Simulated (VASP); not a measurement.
# HfO₂, free-energy difference between two settings: which settings are enough?

HfO₂, P4_2/nmc (no. 137), 6 atoms in the cell. PBE, thermodynamic integration between two settings; PAW potentials Hf, O (PBE set). VASP 6.6.1.

Wanted: free-energy difference within 2 meV/atom.

Temperature (K): 750; Difference taken: PBE less RPBE.

The series start from Coupling points: 2; Time per coupling point (ps): 1. Each series keeps the choices made before it, and each single choice may use up half of a tolerance.

## Coupling points

| Coupling points | Free-energy difference (meV/atom) |
|---|---|
| 1 | -458.6 |
| 2 | -458.4 |
| 3 (reference) | -458.5 |

Chosen: 1, the loosest value from which every tighter one stays within half of the tolerance.

## Time per coupling point (ps)

| Time per coupling point (ps) | Free-energy difference (meV/atom) | Time (s) |
|---|---|---|
| 0.3 | -458.7 | 104 |
| 1 | -458.6 | 375 |
| 3 (reference) | -458.5 | 1058 |

Chosen: 0.3.

A joint check of all choices isn't shown.

## The input

01/INCAR:
```
PREC = Normal
ENCUT = 450
EDIFF = 1e-05
LREAL = .FALSE.
ALGO = Fast
NELMIN = 4
NELM = 100
ISYM = 0
ISMEAR = 0
SIGMA = 0.05
LWAVE = .FALSE.
LCHARG = .FALSE.
IBRION = 0
ISIF = 2
TEBEG = 750
POTIM = 3.0
RANDOM_SEED = 669013 0 0
MDALGO = 2
SMASS = 0
VCAIMAGES = 0.5
NCORE_IN_IMAGE1 = 2
NSW = 100
GGA = PE
```

02/INCAR:
```
PREC = Normal
ENCUT = 450
EDIFF = 1e-05
LREAL = .FALSE.
ALGO = Fast
NELMIN = 4
NELM = 100
ISYM = 0
ISMEAR = 0
SIGMA = 0.05
LWAVE = .FALSE.
LCHARG = .FALSE.
IBRION = 0
ISIF = 2
TEBEG = 750
POTIM = 3.0
RANDOM_SEED = 669013 0 0
MDALGO = 2
SMASS = 0
VCAIMAGES = 0.5
NCORE_IN_IMAGE1 = 2
NSW = 100
GGA = RP
```

INCAR:
```
SYSTEM = HfO2
  PREC = Normal
  ENCUT = 450
  EDIFF = 1E-5
  LREAL = .False.
  ALGO = Fast
  NELMIN = 4
  NELM = 100
  ISYM = 0
  ISMEAR = 0
  SIGMA = 0.05
  LWAVE = .False.
  LCHARG = .False.
  IBRION = 0
  ISIF = 2
  TEBEG = 750
  POTIM = 3.0
  RANDOM_SEED = 669013 0 0
  MDALGO = 2
  SMASS = 0
  VCAIMAGES = 0.5
  NCORE_IN_IMAGE1 = 2
  NSW = 100
```

01/KPOINTS:
```
k-points
0
Gamma
  3 3 3
```

02/KPOINTS:
```
k-points
0
Gamma
  3 3 3
```

KPOINTS:
```
k-points
0
Gamma
  3 3 3
```

01/POSCAR:
```
HfO2
1.0
    3.5580193300      0.0000000000      0.0000000000
    0.0000000000      3.5580193300      0.0000000000
    0.0000000000      0.0000000000      5.1718612100
Hf O
2 4
Direct
    0.0000000000      0.0000000000      0.0000000000
    0.5000000000      0.5000000000      0.5000000000
    0.0000000000      0.5000000000      0.1972078800
    0.5000000000      0.0000000000      0.3027921200
    0.5000000000      0.0000000000      0.8027921200
    0.0000000000      0.5000000000      0.6972078800
```

02/POSCAR:
```
HfO2
1.0
    3.5580193300      0.0000000000      0.0000000000
    0.0000000000      3.5580193300      0.0000000000
    0.0000000000      0.0000000000      5.1718612100
Hf O
2 4
Direct
    0.0000000000      0.0000000000      0.0000000000
    0.5000000000      0.5000000000      0.5000000000
    0.0000000000      0.5000000000      0.1972078800
    0.5000000000      0.0000000000      0.3027921200
    0.5000000000      0.0000000000      0.8027921200
    0.0000000000      0.5000000000      0.6972078800
```

Commands:
```
cat potpaw_PBE.64/Hf/POTCAR potpaw_PBE.64/O/POTCAR > POTCAR
mpirun -np 4 vasp_std > vasp.out
```

The chosen input took VASP 6.6.1 104 s on 4 cores (Intel Xeon 6975P-C (Granite Rapids)), a shared host.
